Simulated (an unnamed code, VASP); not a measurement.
## TlBr in two plane-wave programs

Wanted: the spread between two codes on one cell, functional and k mesh. The cell comes out of the VASP series on this material, whose earlier steps may have relaxed, scaled or displaced it; both programs get it as it stands.

Method: plane waves, with VASP 6.6.1 beside it; band structure at PBE, band structure at PBE, spin-orbit coupling and single point at PBE, spin-orbit coupling, in the unnamed code.

## 1. Set-up

Symmetry: Pm-3m, No. 221, cubic system. The conventional cell has a = 3.980 Å, b = 3.980 Å, c = 3.980 Å, α = 90.00°, β = 90.00°, γ = 90.00°. Tl has 8 Br at 3.45 Å nearest. Nearest to Br lie 8 Tl at 3.45 Å. Farther neighbours and most contacts between anions are not listed.

As a file:

```cif
data_structure
_symmetry_space_group_name_H-M 'P 1'
_symmetry_Int_Tables_number 1
_cell_length_a 3.9800
_cell_length_b 3.9800
_cell_length_c 3.9800
_cell_angle_alpha 90.000
_cell_angle_beta 90.000
_cell_angle_gamma 90.000
_cell_volume 63.04
loop_
_atom_site_label
_atom_site_type_symbol
_atom_site_fract_x
_atom_site_fract_y
_atom_site_fract_z
_atom_site_occupancy
Tl1 Tl 0.00000 0.00000 0.00000 1
Br2 Br 0.50000 0.50000 0.50000 1
```

## 2. The unnamed code: band structure, PBE

The unnamed code runs on its default PAW (the set named soft_2) files.

Levels along a path test the potential and the projectors away from the mesh points.

Input file input.yaml:

```yaml
crystal:
  lattice:
    - [3.98, 0.0, 0.0]
    - [0.0, 3.98, 0.0]
    - [0.0, 0.0, 3.98]
  atoms:
    - { symbol: Tl, position: [0.0, 0.0, 0.0] }
    - { symbol: Br, position: [0.5, 0.5, 0.5] }
hamiltonian:
  xc: pbe
  pseudopotentials: { kind: paw }
kpoints:
  mp_grid: { grid: [10, 10, 10] }
  band_path:
    path:
      - [0.0, 0.0, 0.0]
      - [0.0, 0.08696, 0.0]
      - [0.0, 0.19565, 0.0]
      - [0.0, 0.30435, 0.0]
      - [0.0, 0.41304, 0.0]
      - [0.0, 0.5, 0.0]
      - [0.1087, 0.5, 0.0]
      - [0.21739, 0.5, 0.0]
      - [0.32609, 0.5, 0.0]
      - [0.43478, 0.5, 0.0]
      - [0.47826, 0.47826, 0.0]
      - [0.36957, 0.36957, 0.0]
      - [0.26087, 0.26087, 0.0]
      - [0.15217, 0.15217, 0.0]
      - [0.04348, 0.04348, 0.0]
      - [0.02174, 0.02174, 0.02174]
      - [0.13043, 0.13043, 0.13043]
      - [0.23913, 0.23913, 0.23913]
      - [0.34783, 0.34783, 0.34783]
      - [0.45652, 0.45652, 0.45652]
      - [0.45652, 0.5, 0.45652]
      - [0.34783, 0.5, 0.34783]
      - [0.23913, 0.5, 0.23913]
      - [0.13043, 0.5, 0.13043]
      - [0.02174, 0.5, 0.02174]
      - [0.5, 0.5, 0.06522]
      - [0.5, 0.5, 0.17391]
      - [0.5, 0.5, 0.28261]
      - [0.5, 0.5, 0.3913]
      - [0.5, 0.5, 0.5]
    npoints: 1
scf:
  occupations: { method: gaussian, width: 0.02 }
  n_extra_bands: 7
output:
  forces: true
  stress: true
  eigenvalues: true
```

Run with:

```console
$ dft run input.yaml --threads 2 --pin off --max-ram 4608MiB --backend cpu --events-out ev --progress --plain --runs-dir out
```

Numbers of over 12 decimals in the logs are rounded to 6 here.

The program printed:

```text
scf.n_extra_bands = 7 over 10 filled bands (N_el = 20.0): the run solves 17 bands
Engine: dft, aarch64-unknown-linux-gnu
Pseudopotentials: kind: paw
Pseudopotential: Tl, paw, valence charge 13, recommended cutoff 420 eV (normal), Tl.paw
Pseudopotential: Br, paw, valence charge 7, recommended cutoff 420 eV (normal), Br.paw
Functional definition: PBE
  parameter kappa = 0.804
  parameter beta = 0.066725
  exchange = pbe_x(kappa = kappa, mu = beta*pi^2/3)
  correlation = pbe_c(beta = beta)
Crystal: 2 atoms, lattice volume = 63.045 Å³
Basis set: ecut = 420 eV, 1237 PW (Γ), exchange–correlation on 54×54×54 points (8 copies of the dense FFT grid, shifted against one another)
Bands: 17, of which v1, the nominal top of the filled ones, is band 10 counted from 1 (9 counted from 0)
Symmetry: 48 space group operations
Space group: Pm-3m (ITA 221), of the structure as read, at distance tolerance 4.0e-5 Å
k-points: 56 of 1000
Non-local potential: Tl, projectors of the file, l = 0: 2, l = 1: 2, l = 2: 2, l = 3: 1
Non-local potential: Br, projectors of the file, l = 0: 2, l = 1: 2, l = 2: 2
PAW form: soft (Blöchl's): semilocal exchange-correlation on the pseudo side does not see the compensation charge
PAW one-centre angular grid: Tl, 590 points (default); XC on 64 Gauss nodes
PAW one-centre angular grid: Br, 110 points (default); XC on 64 Gauss nodes
Initial density: superposition of atomic densities (neutral atoms: chi_scale 0, normalization atom), corrected by the library's trained network
Initial wavefunctions: pseudopotential atomic-orbital guess
Functional: x = pbe(κ = 0.804, μ = 0.219515), c = pbe(β = 0.066725)
SCF iter   1: F=—  HF=-14228.994315 eV  |F-HF|=—  |Δ(HF+E_count)|=         —  Δρ=7.03e-4  dr2=4.58e-4  ethr=1.77e-3  ⟨swp⟩=7.2  Hψ=5225  notcnv=0
preconditioner: auto → Resta (q_TF=auto, 2.253 Å⁻¹)  ε∞=2.8  [insulator: Δε(μ)=1.850 eV  Ē_g=15.536 eV  σ=0.020 eV  W_gap=1.00  n_scr=18 (ndim 8)  ℏωp=20.9 eV  f_vac=0.000  D(μ)=0.00/eV (n_scr^D=0)  ε∞_Penn≈2.8]
SCF iter   2: F=—  HF=-14228.994189 eV  |F-HF|=—  |Δ(HF+E_count)|=   1.26e-4  Δρ=7.54e-4  dr2=7.12e-4  ethr=2.29e-6  ⟨swp⟩=3.5  Hψ=2571  notcnv=0  defer=70
SCF iter   3: F=—  HF=-14228.994073 eV  |F-HF|=—  |Δ(HF+E_count)|=   1.16e-4  Δρ=5.06e-4  dr2=3.24e-4  ethr=2.29e-6  ⟨swp⟩=1.0  Hψ=831  notcnv=0  defer=70
SCF iter   4: F=—  HF=-14228.994017 eV  |F-HF|=—  |Δ(HF+E_count)|=   5.56e-5  Δρ=3.44e-4  dr2=1.50e-4  ethr=1.62e-6  ⟨swp⟩=1.0  Hψ=831  notcnv=0  defer=70
SCF iter   5: F=—  HF=-14228.993986 eV  |F-HF|=—  |Δ(HF+E_count)|=   3.14e-5  Δρ=2.14e-4  dr2=4.98e-5  ethr=7.50e-7  ⟨swp⟩=1.0  Hψ=831  notcnv=0  defer=70
SCF iter   6: F=—  HF=-14228.994021 eV  |F-HF|=—  |Δ(HF+E_count)|=   3.57e-5  Δρ=2.57e-4  dr2=6.65e-5  ethr=2.49e-7  ⟨swp⟩=2.0  Hψ=1391  notcnv=0  defer=70
SCF iter   7: F=—  HF=-14228.994009 eV  |F-HF|=—  |Δ(HF+E_count)|=   1.23e-5  Δρ=1.36e-4  dr2=2.17e-5  ethr=2.49e-7  ⟨swp⟩=1.5  Hψ=1091  notcnv=0  defer=70
SCF iter   8: F=—  HF=-14228.994004 eV  |F-HF|=—  |Δ(HF+E_count)|=   4.74e-6  Δρ=7.06e-5  dr2=5.83e-6  ethr=1.09e-7  ⟨swp⟩=1.0  Hψ=831  notcnv=0  defer=70
SCF iter   9: F=—  HF=-14228.994003 eV  |F-HF|=—  |Δ(HF+E_count)|=   1.32e-6  Δρ=3.15e-5  dr2=1.18e-6  ethr=2.91e-8  ⟨swp⟩=1.3  Hψ=985  notcnv=0  defer=70
SCF iter  10: F=-14228.994003 eV  HF=-14228.994003 eV  |F-HF|=5.58e-10  |Δ(HF+E_count)|=   3.15e-7  Δρ=8.42e-7  dr2=3.39e-10  ethr=5.00e-10  ⟨swp⟩=7.4  Hψ=4620  notcnv=0
SCF 1 converged in 10 iterations: F = -14228.994003 eV  dr2 = 3.39e-10
  greatest PAW one-centre occupation: 0.967 electrons in one spin orbital (limit 2), on the Tl atom at site 0 (counted from 0), in its partial waves of l = 2
NSCF: frozen V_eff on 30 k-points
SCF converged after 10 iterations
Free energy (F): -14228.994003 eV
Harris-Foulkes:  -14228.994003 eV  (|F-HF|=5.58e-10)
Internal energy: -14228.994003 eV  (E = F + TS)
E sigma→0 (E₀):  -14228.994003 eV
Fermi energy:    6.083223 eV
--- Per-component energies (eV) ---
  E_band       = -41.559205
  E_kinetic    = 464.728276
  E_local      = -1221.566195  (includes V_loc(G=0)·N_el)
  E_nonlocal   = 388.123900
  E_hartree    = 426.822278
  E_xc         = -495.611307
  E_vxc        = -245.783166  (∫ρ·V_xc dr)
  E_paw        = -12408.540359  (= ΣΔE_a)
  E_vpaw       = -280.706480  (= ΣTr[D̂ρ^β])
  E_aug_tail   = 0.000033  (compensation charges beyond the density's cutoff)
  E_ewald      = -1382.950630
  E_smearing   = -0.000000  (= −TS)
  E_closure    = -0.000000  (closes the sum)
  Σ components = -14228.994003   (vs F -14228.994003, Δ=0.00e0)
--- Forces (eV/Å), atoms counted from 1 ---
  atom   1  Tl     0.00000000     0.00000000    -0.00000000
  atom   2  Br     0.00000000    -0.00000000     0.00000000
  max |Σ_I F_I| component: 1.11e-29 eV/Å
--- Stress (GPa, compression-positive) ---
        1.227993       0.000000       0.000000
        0.000000       1.227993       0.000000
        0.000000       0.000000       1.227993
  P = ⅓ Tr σ = 1.2280 GPa (12.280 kbar)
--- Band table (eV; the first three rows and the last of 56) ---
  k-point 0: bands = [... 6 lower, 0.5103, 3.8465, 3.8465, 3.8465, 12.1625, 12.1625, 12.3811, 12.3811, ... 3 higher]
  k-point 1: bands = [... 6 lower, 0.4218, 3.8897, 3.8897, 3.9008, 11.2336, 12.2250, 12.2384, 12.2384, ... 3 higher]
  k-point 2: bands = [... 6 lower, 0.1930, 4.0067, 4.0067, 4.0834, 9.9058, 11.8672, 11.8672, 12.4074, ... 3 higher]
  k-point 55: bands = [... 6 lower, 2.4097, 3.2294, 3.2294, 3.2294, 7.2950, 7.2950, 7.2950, 17.9620, ... 3 higher]
```

Elapsed: 6.4 s, on 2 threads of Arm Neoverse N1, shared host; peak memory 0.34 GiB.

The column dr2 measures how far the density is from self-consistency, as an energy; F and HF (Harris–Foulkes) agree once it is small.

## 3. VASP: band structure, PBE

The same cell, functional, mesh and smearing now go to VASP, with its own data sets and cutoff.

Lines of VASP's logs that name or quote its potential files are left out.

Input file INCAR:

```
SYSTEM = TlBr
PREC = Accurate
ENCUT = 400
EDIFF = 1E-06
NELM = 100
ISMEAR = 0
SIGMA = 0.02
LREAL = .FALSE.
ALGO = Normal
GGA = PE
NBANDS = 22
LORBIT = 11
LWAVE = .FALSE.
LCHARG = .FALSE.
KPAR = 4
ISIF = 2
```

Input file POSCAR:

```
TlBr
1.0
    3.9800000000      0.0000000000      0.0000000000
    0.0000000000      3.9800000000      0.0000000000
    0.0000000000      0.0000000000      3.9800000000
Tl Br
1 1
Direct
    0.0000000000      0.0000000000      0.0000000000
    0.5000000000      0.5000000000      0.5000000000
```

Input file KPOINTS:

```
Automatic mesh
0
Gamma
10 10 10
0 0 0
```

Input file KPOINTS_OPT:

```
Line mode
24
Line-mode
Reciprocal
  0.00000000   0.00000000   0.00000000 GAMMA
  0.00000000   0.50000000   0.00000000 X

  0.00000000   0.50000000   0.00000000 X
  0.50000000   0.50000000   0.00000000 M

  0.50000000   0.50000000   0.00000000 M
  0.00000000   0.00000000   0.00000000 GAMMA

  0.00000000   0.00000000   0.00000000 GAMMA
  0.50000000   0.50000000   0.50000000 R

  0.50000000   0.50000000   0.50000000 R
  0.00000000   0.50000000   0.00000000 X

  0.50000000   0.50000000   0.00000000 M
  0.50000000   0.50000000   0.50000000 R
```

PAW data sets: Tl_d and Br (PBE family, release 64).

Run with:

```console
$ mpirun -np 4 vasp_std
```

The program printed:

```text
[banner, memory and clock lines left out]
running    4 mpi-ranks, on    1 nodes
 distrk:  each k-point on    1 cores,    4 groups
 distr:  one band on    1 cores,    1 groups

 POSCAR found type information on POSCAR TlBr
 POSCAR found :  2 types and       2 ions
 LDA part: xc-table for (Slater+PW92), standard interpolation
 POSCAR, INCAR and KPOINTS ok, starting setup
 FFT: planning ... GRIDC
 FFT: planning ... GRID_SOFT
 FFT: planning ... GRID
 WAVECAR not read
 entering main loop
       N       E                     dE             d eps       ncg     rms          rms(c)
DAV:   1     0.888085228175E+02    0.88809E+02   -0.80686E+03  2544   0.633E+02
DAV:   2    -0.231721927538E+01   -0.91126E+02   -0.87375E+02  2988   0.176E+02
DAV:   3    -0.577765775687E+01   -0.34604E+01   -0.34456E+01  3032   0.288E+01
DAV:   4    -0.579880090715E+01   -0.21143E-01   -0.21141E-01  2782   0.272E+00
DAV:   5    -0.579905869301E+01   -0.25779E-03   -0.25778E-03  3026   0.296E-01    0.279E+00
DAV:   6    -0.555696861280E+01    0.24209E+00   -0.28523E-01  2674   0.231E+00    0.163E+00
DAV:   7    -0.553228926524E+01    0.24679E-01   -0.10541E-01  2878   0.118E+00    0.859E-01
DAV:   8    -0.553299047564E+01   -0.70121E-03   -0.16353E-02  2776   0.630E-01    0.194E-01
DAV:   9    -0.553248277128E+01    0.50770E-03   -0.16467E-03  2748   0.178E-01    0.684E-02
DAV:  10    -0.553259875288E+01   -0.11598E-03   -0.25092E-04  2866   0.611E-02    0.199E-02
DAV:  11    -0.553260262858E+01   -0.38757E-05   -0.16478E-05  2946   0.220E-02    0.634E-03
DAV:  12    -0.553260294606E+01   -0.31748E-06   -0.18616E-06  2736   0.529E-03
   1 F= -.55326029E+01 E0= -.55326029E+01  d E =-.688555E-16
 Start KPOINTS_OPT (optional k-point list driver)
k-point batch [1-56\144]
       N       E                     dE             ncg
DAV:   1    -0.212361857851E+03   -0.21734E+05     2584
DAV:   2    -0.522482556724E+04   -0.50125E+04     2982
DAV:   3    -0.540272377293E+04   -0.17790E+03     3000
DAV:   4    -0.540377667784E+04   -0.10529E+01     2800
DAV:   5    -0.540378963922E+04   -0.12961E-01     3138
DAV:   6    -0.540378990166E+04   -0.26244E-03     2822
DAV:   7    -0.540378990824E+04   -0.65815E-05     3002
DAV:   8    -0.540378990849E+04   -0.25033E-06     1906
[...]
k-point batch [113-144\144]
       N       E                     dE             ncg
DAV:   1     0.149385426604E+05   -0.18781E+05     1464
DAV:   2     0.120414125065E+05   -0.28971E+04     1738
DAV:   3     0.119467723799E+05   -0.94640E+02     1786
DAV:   4     0.119462299835E+05   -0.54240E+00     1636
DAV:   5     0.119462226860E+05   -0.72975E-02     1654
DAV:   6     0.119462225265E+05   -0.15955E-03     1644
DAV:   7     0.119462225226E+05   -0.38742E-05     1516
DAV:   8     0.119462225224E+05   -0.17054E-06     1256
```

Hardware: 4 MPI ranks of AMD EPYC 7R43 (Zen 3), shared host.

From OUTCAR (step 3):

```text
ion  position               nearest neighbor table
   1  0.000  0.000  0.000-   2 3.45   2 3.45   2 3.45   2 3.45   2 3.45   2 3.45   2 3.45   2 3.45

  LATTYP: Found a simple cubic cell.
 ALAT       =     3.9800000000

 Subroutine GETGRP returns: Found 48 space group operations
 (whereof 48 operations were pure point group operations)

The static configuration has the point symmetry O_h .

 Found     56 irreducible k-points:

   k-points           NKPTS =     56   k-points in BZ     NKDIM =     56   number of bands    NBANDS=     22

   dimension x,y,z NGX =    28 NGY =   28 NGZ =   28
   dimension x,y,z NGXF=    56 NGYF=   56 NGZF=   56

   ENCUT  =  400.0 eV  29.40 Ry    5.42 a.u.   6.49  6.49  6.49*2*pi/ulx,y,z

   NELECT =      20.0000    total number of electrons

 k-points in reciprocal lattice and weights: Automatic mesh
   0.00000000  0.00000000  0.00000000       0.001
   0.10000000  0.00000000  0.00000000       0.006
   0.20000000  0.00000000  0.00000000       0.006
   0.30000000  0.00000000  0.00000000       0.006
   0.40000000  0.00000000  0.00000000       0.006
   0.50000000  0.00000000  0.00000000       0.003
   0.10000000  0.10000000  0.00000000       0.012
   0.20000000  0.10000000  0.00000000       0.024
   0.30000000  0.10000000  0.00000000       0.024
[...]
0.50000000  0.50000000  0.40000000       0.006
   0.50000000  0.50000000  0.50000000       0.001

 average (electrostatic) potential at core
       1 -85.8351       2 -61.9369

 E-fermi :   2.4858

 k-point     1 :       0.0000    0.0000    0.0000
  band No.  band energies     occupation
    ...
      6      -7.5448      2.00000
      7      -2.2664      2.00000
      8       1.0796      2.00000
      9       1.0796      2.00000
     10       1.0796      2.00000
     11       9.3974      0.00000
     12       9.3974      0.00000
     13       9.6120      0.00000
     14       9.6120      0.00000
     15       9.6120      0.00000
    ...

 k-point     2 :       0.1000    0.0000    0.0000
  band No.  band energies     occupation
    ...
      6      -7.5443      2.00000
      7      -2.3545      2.00000
      8       1.1228      2.00000
      9       1.1228      2.00000
     10       1.1334      2.00000
     11       8.4655      0.00000
     12       9.4597      0.00000
     13       9.4693      0.00000
     14       9.4693      0.00000
     15      10.2651      0.00000
    ...

 k-point     3 :       0.2000    0.0000    0.0000
  band No.  band energies     occupation
    ...
      6      -7.5429      2.00000
      7      -2.5822      2.00000
      8       1.2398      2.00000
      9       1.2398      2.00000
     10       1.3147      2.00000
     11       7.1366      0.00000
     12       9.0981      0.00000
     13       9.0981      0.00000
     14       9.6415      0.00000
     15      11.2851      0.00000
    ...

  Total        0.4520993      0.4520993      0.4520993      0.0000000      0.0000000      0.0000000
  in kB       11.4893428     11.4893428     11.4893428      0.0000000      0.0000000      0.0000000
  external PRESSURE =      11.4893428 kB  Pullay stress =       0.0000000 kB

  energy-cutoff  :      400.00
  volume of cell :       63.04
      direct lattice vectors                 reciprocal lattice vectors
     3.980000000  0.000000000  0.000000000     0.251256281  0.000000000  0.000000000
     0.000000000  3.980000000  0.000000000     0.000000000  0.251256281  0.000000000
     0.000000000  0.000000000  3.980000000     0.000000000  0.000000000  0.251256281

 POSITION                                       TOTAL-FORCE (eV/Angst)
 -----------------------------------------------------------------------------------
      0.00000      0.00000      0.00000         0.000000      0.000000      0.000000
      1.99000      1.99000      1.99000         0.000000      0.000000      0.000000
 -----------------------------------------------------------------------------------
    total drift:                                0.000000      0.000000      0.000000

  FREE ENERGIE OF THE ION-ELECTRON SYSTEM (eV)
  ---------------------------------------------------
  free  energy   TOTEN  =        -5.5326029461 eV

  energy  without entropy=       -5.5326029461  energy(sigma->0) =       -5.53260295

 total charge
# of ion       s       p       d       tot
------------------------------------------
    1        1.310   0.131   9.666  11.107
    2        1.615   3.228   0.007   4.849
--------------------------------------------------
tot          2.925   3.359   9.673  15.957

[... 3 further parts left out ...]
```

The run ends at a pressure of 1.15 GPa.

## 4. Comparison

Known differences besides the PAW data sets themselves: the cutoff is 420 eV in the unnamed code and 400 eV in VASP; VASP leaves aspherical gradient terms in its spheres out (LASPH is not set), the unnamed code keeps them. Total energies have different zeros and are not compared.

Compared:

```tsv
quantity	unnamed code	VASP	difference
pressure (GPa)	1.23	1.15	+0.08
gap over the path points (eV)	1.856	1.862	-0.006
```

Levels at points of the path, from each program's valence-band top (eV; 4 filled, then empty):

```tsv
k (reciprocal lattice)	unnamed code	VASP
0.000 0.000 0.000	-4.64 -1.31 -1.31 -1.31 7.01 7.01 7.23	-4.65 -1.30 -1.30 -1.30 7.01 7.01 7.23
0.000 0.087 0.000	-4.71 -1.28 -1.28 -1.27 6.24 7.05 7.12	-4.72 -1.27 -1.27 -1.26 6.24 7.06 7.12
0.000 0.196 0.000	-4.95 -1.16 -1.16 -1.08 4.81 6.73 6.73	-4.95 -1.15 -1.15 -1.08 4.81 6.74 6.74
0.000 0.304 0.000	-5.25 -0.99 -0.99 -0.72 3.39 6.24 6.24	-5.25 -0.98 -0.98 -0.72 3.39 6.25 6.25
0.000 0.413 0.000	-5.47 -0.85 -0.85 -0.23 2.25 5.87 5.87	-5.47 -0.84 -0.84 -0.23 2.25 5.87 5.87
0.000 0.500 0.000	-5.54 -0.81 -0.81 0.00 1.86 5.76 5.76	-5.54 -0.80 -0.80 0.00 1.86 5.77 5.77
0.109 0.500 0.000	-5.43 -1.19 -0.80 -0.23 2.28 5.55 5.89	-5.43 -1.19 -0.79 -0.23 2.28 5.55 5.89
0.217 0.500 0.000	-5.13 -1.90 -0.87 -0.78 3.12 5.19 6.24	-5.13 -1.89 -0.87 -0.77 3.13 5.20 6.25
0.326 0.500 0.000	-4.63 -2.52 -1.75 -0.75 4.01 4.97 6.77	-4.63 -2.51 -1.75 -0.74 4.01 4.97 6.77
0.435 0.500 0.000	-3.98 -2.87 -2.65 -0.73 4.71 4.88 7.27	-3.99 -2.87 -2.64 -0.72 4.72 4.88 7.27
```

Among the levels compared (up to four filled and three empty ones at each point), filled levels agree within 8 meV and empty ones within 8 meV. The unnamed code's pressure holds a Pulay correction of 0.02 GPa; VASP's holds none.

(Part 1 of 2 ends here.)

[Lines on the potential files, build, host, timing and source positions are cut from VASP's logs without a mark.]

[Logs are printed without paths, hosts, clocks, repeated set-up lines and the standing remarks that a program may print on its own settings, such as how far it seeks lower states.]

[Hosts, paths, dates, database ids (printed as entryN), source tags and the programs' standing remarks are cut or masked in the printed files.]
